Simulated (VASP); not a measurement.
# Co2Pd (P-3m1) in VASP: notebook

The runs below take Co2Pd through single point, with PBEsol.

All numbers are computed with VASP 6.6.1; they aren't measurements. Logs are shortened: lines on timing, memory, paths and dates and some standing lists are left out, and cuts for length are marked.

## 1. The cell of the first run

Symmetry: P-3m1, No. 164, trigonal system. Conventional cell: a = 2.584 Å, b = 2.584 Å, c = 6.190 Å, α = 90.00°, β = 90.00°, γ = 120.00°. Within 3.4 Å of Pd (site symmetry -3m) lie 6 Pd at 2.58 Å and 6 Co at 2.63 Å. Co (site symmetry 3m) has 9 Co at 2.38 to 2.58 Å and 3 Pd at 2.63 Å within 3.1 Å.

## 2. Single point, PBEsol, collinear spin, ferromagnetic start

INCAR reads:

```
SYSTEM = Co2Pd
ALGO = Fast
EDIFF = 1E-7
ENCUT = 520
GGA = PS
ISIF = 2
ISMEAR = -1
ISPIN = 2
LASPH = .TRUE.
LCHARG = .TRUE.
LELF = .TRUE.
LMAXMIX = 4
LORBIT = 11
LREAL = .FALSE.
LVHAR = .TRUE.
LWAVE = .FALSE.
MAGMOM = 0 2 2
NBANDS = 25
NELM = 150
PREC = Accurate
SIGMA = 0.05
```

KPOINTS reads:

```
k-points
0
G
  12 12 4
  0 0 0
```

POSCAR reads:

```
Co2Pd
1.0
    2.5840800983      0.0000000000      0.0000000000
   -1.2920400492      2.2378790106      0.0000000000
    0.0000000000      0.0000000000      6.1903415986
Pd Co
1 2
Direct
    0.0000000000      0.0000000000      0.0000000000
    0.6666666667      0.3333333333      0.3497780000
    0.3333333333      0.6666666667      0.6502220000
```

Potentials or basis: VASP PAW PBE potentials, release 64 (Pd, Co).

Command:

```
cat potpaw_PBE.64/Pd/POTCAR potpaw_PBE.64/Co/POTCAR > POTCAR
mpirun -np 1 vasp_std > vasp.out
```

OUTCAR:

```text
SYSTEM = Co2Pd
   EDIFF = 1E-7
   ENCUT = 520
   GGA = PS
   ISIF = 2
   ISMEAR = -1
   ISPIN = 2
   LASPH = .TRUE.
   LORBIT = 11
   LREAL = .FALSE.
   NELM = 150
   PREC = Accurate

 ion  position               nearest neighbor table
   1  0.000  0.000  0.000-   2 2.63   3 2.63   2 2.63   3 2.63   2 2.63   3 2.63
   2  0.667  0.333  0.350-   3 2.38   3 2.38   3 2.38   1 2.63   1 2.63   1 2.63
   3  0.333  0.667  0.650-   2 2.38   2 2.38   2 2.38   1 2.63   1 2.63   1 2.63

  LATTYP: Found a hexagonal cell.
 ALAT       =     2.5840800983
 C/A-ratio  =     2.3955687762

  Lattice vectors:

 A1 = (   2.5840800983,   0.0000000000,   0.0000000000)
 A2 = (  -1.2920400492,   2.2378790106,   0.0000000000)
 A3 = (   0.0000000000,   0.0000000000,   6.1903415986)

Analysis of symmetry for initial positions (statically):
=====================================================================
 Subroutine PRICEL returns:
 Original cell was already a primitive cell.

 Routine SETGRP: Setting up the symmetry group for a
 hexagonal supercell.

 Subroutine GETGRP returns: Found 12 space group operations
 (whereof 12 operations were pure point group operations)
 out of a pool of 24 trial point group operations.

The static configuration has the point symmetry D_3d.

Analysis of symmetry for dynamics (positions and initial velocities):
=====================================================================
 Subroutine PRICEL returns:
 Original cell was already a primitive cell.

 Routine SETGRP: Setting up the symmetry group for a
 hexagonal supercell.

 Subroutine GETGRP returns: Found 12 space group operations
 (whereof 12 operations were pure point group operations)
 out of a pool of 24 trial point group operations.

The dynamic configuration has the point symmetry D_3d.

Analysis of structural, dynamic, and magnetic symmetry:
=====================================================================
 Subroutine PRICEL returns:
 Original cell was already a primitive cell.

 Routine SETGRP: Setting up the symmetry group for a
 hexagonal supercell.

 Subroutine GETGRP returns: Found 12 space group operations
 (whereof 12 operations were pure point group operations)
 out of a pool of 24 trial point group operations.

The overall configuration has the point symmetry D_3d.

 Subroutine INISYM returns: Found 12 space group operations
 (whereof 12 operations are pure point group operations),
 and found     1 'primitive' translations

[... 113 lines left out ...]
   IALGO  =     68    algorithm
   IMIX   =      4    mixing-type and parameters
     AMIX     =   0.40;   BMIX     =  1.00
     AMIX_MAG =   1.60;   BMIX_MAG =  1.00
  volume/ion in A,a.u.               =      11.93        80.53
  Fermi-wavevector in a.u.,A,eV,Ry     =   1.508372  2.850410 30.955784  2.275186
  Thomas-Fermi vector in A             =   2.618835
   LORBIT       =     11    0 simple, 1 ext, 2 COOP (PROOUT), +10 PAW based schemes
   GGA     = PS    functional components
   LHFCALC =     F    Hartree Fock is set to
   AEXX    =    0.0000 exact exchange contribution
   IVDW    =     0    specifies the selected vdW correction
   LEPSILON=     F    determine dielectric tensor
   LRPA    =     F    only Hartree local field effects (RPA)
 spin polarized calculation
 RMM-DIIS sequential band-by-band and
  energy-cutoff  :      520.00
  volume of cell :       35.80
 maximum number of plane-waves:       974
   NGX =  9   NGY =  9   NGZ = 23

 number of electron      27.9999998 magnetization       3.6667735

 Free energy of the ion-electron system (eV)
  ---------------------------------------------------
  ext. energy  EPLUGINS =         0.00000000
  ---------------------------------------------------
  free energy    TOTEN  =       -21.19604587 eV

  energy without entropy =      -21.17711733  energy(sigma->0) =      -21.18658160

 E-fermi :  10.4776     XC(G=0): -13.6042

 val. band max:       10.4772969230   @ k =  -0.0833   0.4167   0.2500
 cond. band min:      10.4870544832   @ k =   0.1667   0.1667   0.5000
 fundamental gap:      0.0097575603
 Fermi energy:        10.4776312598

 spin component 1

 k-point     1 :       0.0000    0.0000    0.0000
  band No.  band energies     occupation
      1       1.7548      1.00000
      2       4.0621      1.00000
      3       5.0915      1.00000
      4       6.8847      1.00000
      5       6.8847      1.00000
      6       7.2859      1.00000
[... 661 lines left out ...]
     24      30.1731      0.00000
     25      30.7832      0.00000

 [... further k-points ...]

 spin component 2

 k-point     1 :       0.0000    0.0000    0.0000
  band No.  band energies     occupation
      1       1.8272      1.00000
      2       4.1961      1.00000
      3       5.5920      1.00000
      4       7.0766      1.00000
      5       7.0766      1.00000
      6       7.6057      1.00000
[... 661 lines left out ...]
     24      30.3413      0.00000
     25      30.9855      0.00000

 [... further k-points ...]
[... 5 lines left out ...]
  --------------------------------------------------------------------------------------
  -------------------------------------------------------------------------------------
  Total        0.1791745      0.1791745      0.3639044     -0.0000000     -0.0000000      0.0000000
  in kB        8.0191737      8.0191737     16.2869873     -0.0000000     -0.0000000      0.0000000
  external PRESSURE =      10.7751116 kB  Pullay stress =       0.0000000 kB

 VOLUME and BASIS-vectors are now :
 -----------------------------------------------------------------------------
  energy-cutoff  :      520.00
  volume of cell :       35.80
      direct lattice vectors                 reciprocal lattice vectors
     2.584080098  0.000000000  0.000000000     0.386984908  0.223425841  0.000000000
    -1.292040049  2.237879011  0.000000000     0.000000000  0.446851682  0.000000000
     0.000000000  0.000000000  6.190341599     0.000000000  0.000000000  0.161541974

 POSITION                                       TOTAL-FORCE (eV/Angst)
 -----------------------------------------------------------------------------------
      0.00000      0.00000      0.00000        -0.000000      0.000000      0.000000
      1.29204      0.74596      2.16525        -0.000000      0.000000     -0.038566
     -0.00000      1.49192      4.02510         0.000000     -0.000000      0.038566
 -----------------------------------------------------------------------------------
    total drift:                                0.000000     -0.000000     -0.000000

  FREE ENERGIE OF THE ION-ELECTRON SYSTEM (eV)
  ---------------------------------------------------
  free  energy   TOTEN  =       -21.1960458721 eV

  energy  without entropy=      -21.1771173345  energy(sigma->0) =      -21.18658160

 total charge

# of ion       s       p       d       tot
------------------------------------------
    1        0.576   0.653   8.535   9.764
    2        0.470   0.484   7.241   8.195
    3        0.470   0.484   7.241   8.195
--------------------------------------------------
tot          1.516   1.620  23.017  26.153

 magnetization (x)

# of ion       s       p       d       tot
------------------------------------------
    1       -0.011  -0.030   0.230   0.188
    2       -0.010  -0.032   1.789   1.747
    3       -0.010  -0.032   1.789   1.747
--------------------------------------------------
tot         -0.032  -0.093   3.808   3.683
```

OSZICAR:

```text
N       E                     dE             d eps       ncg     rms          rms(c)
DAV:   1     0.176563965393E+03    0.17656E+03   -0.12394E+04  6996   0.138E+03
DAV:   2    -0.152961508685E+02   -0.19186E+03   -0.17506E+03  6952   0.284E+02
DAV:   3    -0.240188070561E+02   -0.87227E+01   -0.83388E+01  7943   0.759E+01
DAV:   4    -0.241753974880E+02   -0.15659E+00   -0.15644E+00  8592   0.872E+00
DAV:   5    -0.241813518729E+02   -0.59544E-02   -0.59537E-02  8710   0.167E+00    0.204E+01
RMM:   6    -0.305810302029E+02   -0.63997E+01   -0.19882E+01  7990   0.462E+01    0.374E+01
RMM:   7    -0.214579250351E+02    0.91231E+01   -0.37725E+00  7737   0.187E+01    0.853E+00
RMM:   8    -0.213450073318E+02    0.11292E+00   -0.19913E-01  7931   0.397E+00    0.507E+00
RMM:   9    -0.212299489253E+02    0.11506E+00   -0.45692E-02  7905   0.138E+00    0.236E+00
RMM:  10    -0.212015089611E+02    0.28440E-01   -0.90750E-03  8791   0.648E-01    0.759E-01
RMM:  11    -0.211980322817E+02    0.34767E-02   -0.41793E-03  8785   0.450E-01    0.468E-01
RMM:  12    -0.211962114986E+02    0.18208E-02   -0.14919E-03  8945   0.270E-01    0.186E-01
RMM:  13    -0.211960523984E+02    0.15910E-03   -0.51416E-04 10003   0.123E-01    0.701E-02
RMM:  14    -0.211960422573E+02    0.10141E-04   -0.12361E-04  9927   0.649E-02    0.237E-02
RMM:  15    -0.211960450644E+02   -0.28072E-05   -0.34415E-05 10423   0.301E-02    0.131E-02
RMM:  16    -0.211960457074E+02   -0.64302E-06   -0.48352E-06  9794   0.133E-02    0.620E-03
RMM:  17    -0.211960458424E+02   -0.13497E-06   -0.13439E-06  9468   0.606E-03    0.331E-03
RMM:  18    -0.211960458721E+02   -0.29658E-07   -0.20891E-07  6084   0.282E-03
   1 F= -.21196046E+02 E0= -.21186582E+02  d E =-.189285E-01  mag=     3.6669
```

stdout:

```text
POSCAR found type information on POSCAR PdCo
 POSCAR found :  2 types and       3 ions
 scaLAPACK will be used
 -----------------------------------------------------------------------------
|                                                                             |
|                                                                             |
|     You enforced a specific xc type in the INCAR file but a different       |
|     I HOPE YOU KNOW WHAT YOU ARE DOING!                                     |
|                                                                             |
 -----------------------------------------------------------------------------

 LDA part: xc-table for (Slater+PW92), standard interpolation
 POSCAR, INCAR and KPOINTS ok, starting setup
 FFT: planning ... GRIDC
 FFT: planning ... GRID_SOFT
 FFT: planning ... GRID
 WAVECAR not read
 entering main loop
WARNING in EDDRMM: call to ZHEGV failed, returncode =   8  4     23
WARNING in EDDRMM: call to ZHEGV failed, returncode =   8  4     24
```

Run time: 69 s. Hardware: 1 thread of Intel Xeon 6975P-C (Granite Rapids), shared host; peak memory 0.22 GiB.

Results:

| Item | Value |
| --- | --- |
| Free energy | -21.1960 eV |
| Pressure | 1.1 GPa |
| Largest force | 0.039 eV/Å |
| Net moment | 3.67 μB per cell |
| Site moments | Pd +0.19; Co +1.75 μB |
| Valence electrons inside the program's atomic spheres | Pd 9.76; Co 8.20 |

Forces in eV/Å, atoms in the order of the input:
```
Pd   0.000  0.000  0.000
Co   0.000  0.000 -0.039
Co   0.000  0.000  0.039
```

Levels at points of the mesh, in eV from the Fermi level:
Spin up:
```tsv
k point	band 12	band 13	band 14	band 15	band 16	band 17	band 18	band 19	band 20	band 21
(0.00, 0.00, 0.00)	-2.00	-1.67	-1.67	-1.13	-1.13	-1.12	-1.12	11.09	11.61	17.94
(0.50, 0.00, 0.00)	-0.96	-0.54	-0.52	0.05	1.77	2.08	2.65	6.80	7.98	10.13
(0.00, 0.00, 0.50)	-1.75	-1.75	-1.69	-1.69	-0.62	-0.62	0.23	6.77	16.84	17.86
(0.50, 0.00, 0.50)	-1.01	-0.83	-0.73	-0.17	0.04	2.51	3.00	6.52	10.00	11.73
```
Spin down:
```tsv
k point	band 10	band 11	band 12	band 13	band 14	band 15
(0.00, 0.00, 0.00)	-1.00	-1.00	-0.60	-0.47	-0.47	0.26
(0.50, 0.00, 0.00)	-0.85	0.19	0.96	0.97	1.05	1.20
(0.00, 0.00, 0.50)	-0.99	-0.99	-0.77	-0.77	0.18	0.18
(0.50, 0.00, 0.50)	-0.44	0.03	0.21	0.63	0.84	0.96
```

Caveat: the PAW data sets were made with another functional, which shifts forces and pressure a little.

## 3. Single point, PBEsol, collinear spin, ferromagnetic start

This run uses another cell than the first one, of 12.19 Å³/atom.

INCAR reads:

```
SYSTEM = Co2Pd
ALGO = Normal
EDIFF = 1E-7
ENCUT = 520
GGA = PS
ISIF = 2
ISMEAR = -1
ISPIN = 2
LASPH = .True.
LCHARG = .True.
LELF = .True.
LMAXMIX = 4
LORBIT = 11
LREAL = .False.
LVHAR = .True.
LWAVE = .False.
MAGMOM = 0 2 2
NBANDS = 25
NELM = 150
PREC = Accurate
SIGMA = 0.05
```

KPOINTS reads:

```
k-points
0
Gamma
  12 12 4
  0 0 0
```

POSCAR reads:

```
Co2Pd
1.0
    2.6022784451      0.0000000000      0.0000000000
   -1.3011392226      2.2536392412      0.0000000000
    0.0000000000      0.0000000000      6.2339369899
Pd Co
1 2
Direct
    0.0000000000      0.0000000000      0.0000000000
    0.6666666667      0.3333333333      0.3497780000
    0.3333333333      0.6666666667      0.6502220000
```

Potentials or basis: VASP PAW PBE potentials, release 64 (Pd, Co).

Command:

```
cat potpaw_PBE.64/Pd/POTCAR potpaw_PBE.64/Co/POTCAR > POTCAR
mpirun -np 1 vasp_std > vasp.out
```

OUTCAR:

```text
SYSTEM = Co2Pd
   EDIFF = 1E-7
   ENCUT = 520
   GGA = PS
   ISIF = 2
   ISMEAR = -1
   ISPIN = 2
   LASPH = .True.
   LORBIT = 11
   LREAL = .False.
   NELM = 150
   PREC = Accurate

 ion  position               nearest neighbor table
   1  0.000  0.000  0.000-   2 2.65   3 2.65   2 2.65   3 2.65   2 2.65   3 2.65
   2  0.667  0.333  0.350-   3 2.40   3 2.40   3 2.40   1 2.65   1 2.65   1 2.65
   3  0.333  0.667  0.650-   2 2.40   2 2.40   2 2.40   1 2.65   1 2.65   1 2.65

  LATTYP: Found a hexagonal cell.
 ALAT       =     2.6022784451
 C/A-ratio  =     2.3955687761
[... 1567 lines left out ...]
  energy-cutoff  :      520.00
  volume of cell :       36.56
      direct lattice vectors                 reciprocal lattice vectors
     2.602278445  0.000000000  0.000000000     0.384278632  0.221863371  0.000000000
    -1.301139223  2.253639241  0.000000000     0.000000000  0.443726743  0.000000000
     0.000000000  0.000000000  6.233936990     0.000000000  0.000000000  0.160412273

 POSITION                                       TOTAL-FORCE (eV/Angst)
 -----------------------------------------------------------------------------------
      0.00000      0.00000      0.00000        -0.000000      0.000000      0.000000
      1.30114      0.75121      2.18049        -0.000000     -0.000000     -0.004327
     -0.00000      1.50243      4.05344         0.000000      0.000000      0.004327
 -----------------------------------------------------------------------------------
    total drift:                                0.000000     -0.000000     -0.000000

  FREE ENERGIE OF THE ION-ELECTRON SYSTEM (eV)
  ---------------------------------------------------
  free  energy   TOTEN  =       -21.1905019944 eV

  energy  without entropy=      -21.1705543922  energy(sigma->0) =      -21.18052819

 total charge

# of ion       s       p       d       tot
------------------------------------------
    1        0.564   0.627   8.520   9.710
    2        0.462   0.466   7.227   8.155
    3        0.462   0.466   7.227   8.155
--------------------------------------------------
tot          1.488   1.559  22.973  26.021

 magnetization (x)

# of ion       s       p       d       tot
------------------------------------------
    1       -0.011  -0.030   0.234   0.193
    2       -0.010  -0.031   1.808   1.767
    3       -0.010  -0.031   1.808   1.767
--------------------------------------------------
tot         -0.031  -0.093   3.851   3.727
```

OSZICAR:

```text
N       E                     dE             d eps       ncg     rms          rms(c)
DAV:   1     0.175319333405E+03    0.17532E+03   -0.12373E+04  6956   0.138E+03
DAV:   2    -0.156162424775E+02   -0.19094E+03   -0.17455E+03  6944   0.282E+02
DAV:   3    -0.240609317444E+02   -0.84447E+01   -0.80974E+01  7850   0.745E+01
DAV:   4    -0.242107696165E+02   -0.14984E+00   -0.14971E+00  8680   0.849E+00
DAV:   5    -0.242161865368E+02   -0.54169E-02   -0.54165E-02  8635   0.157E+00    0.199E+01
DAV:   6    -0.313405664937E+02   -0.71244E+01   -0.47333E+01  8267   0.102E+02    0.383E+01
DAV:   7    -0.213785075658E+02    0.99621E+01   -0.70208E+01  8872   0.695E+01    0.837E+00
DAV:   8    -0.213525242475E+02    0.25983E-01   -0.92428E-01  8004   0.844E+00    0.502E+00
DAV:   9    -0.212252224060E+02    0.12730E+00   -0.16217E-01 10575   0.539E+00    0.235E+00
DAV:  10    -0.211959977861E+02    0.29225E-01   -0.47879E-02 10626   0.279E+00    0.768E-01
DAV:  11    -0.211925719201E+02    0.34259E-02   -0.57282E-03 10019   0.768E-01    0.445E-01
DAV:  12    -0.211905510822E+02    0.20208E-02   -0.27604E-03 11416   0.775E-01    0.123E-01
DAV:  13    -0.211905113127E+02    0.39769E-04   -0.36062E-04  8845   0.158E-01    0.424E-02
DAV:  14    -0.211905021314E+02    0.91813E-05   -0.14510E-05  9735   0.397E-02    0.141E-02
DAV:  15    -0.211905017964E+02    0.33504E-06   -0.30085E-06  9653   0.162E-02    0.625E-03
DAV:  16    -0.211905019630E+02   -0.16662E-06   -0.34447E-07  7504   0.630E-03    0.298E-03
DAV:  17    -0.211905019944E+02   -0.31415E-07   -0.31953E-08  3845   0.192E-03
   1 F= -.21190502E+02 E0= -.21180528E+02  d E =-.199476E-01  mag=     3.7028
```

stdout:

```text
POSCAR found type information on POSCAR PdCo
 POSCAR found :  2 types and       3 ions
 scaLAPACK will be used
 -----------------------------------------------------------------------------
|                                                                             |
|                                                                             |
|     You enforced a specific xc type in the INCAR file but a different       |
|     I HOPE YOU KNOW WHAT YOU ARE DOING!                                     |
|                                                                             |
 -----------------------------------------------------------------------------

 LDA part: xc-table for (Slater+PW92), standard interpolation
 POSCAR, INCAR and KPOINTS ok, starting setup
 FFT: planning ... GRIDC
 FFT: planning ... GRID_SOFT
 FFT: planning ... GRID
 WAVECAR not read
 entering main loop
```

Wall time 61 s (1 thread of Intel Xeon 6975P-C (Granite Rapids), shared host); peak memory 0.23 GiB.

What came out:

```yaml
Free_energy: -21.1905 eV
Pressure: -3.4 GPa
Largest_force: 0.004 eV/Å
Net_moment: 3.70 μB per cell
Site_moments: Pd +0.19; Co +1.77 μB
Valence_electrons_inside_the_program's_atomic_spheres: Pd 9.71; Co 8.15
```

Forces in eV/Å, atoms in the order of the input:
```
Pd   0.000  0.000  0.000
Co   0.000  0.000 -0.004
Co   0.000  0.000  0.004
```

Caveat: the cell stands under tension; the PAW data sets were made with another functional, which shifts forces and pressure a little.

(Continued in part 2 of 2.)
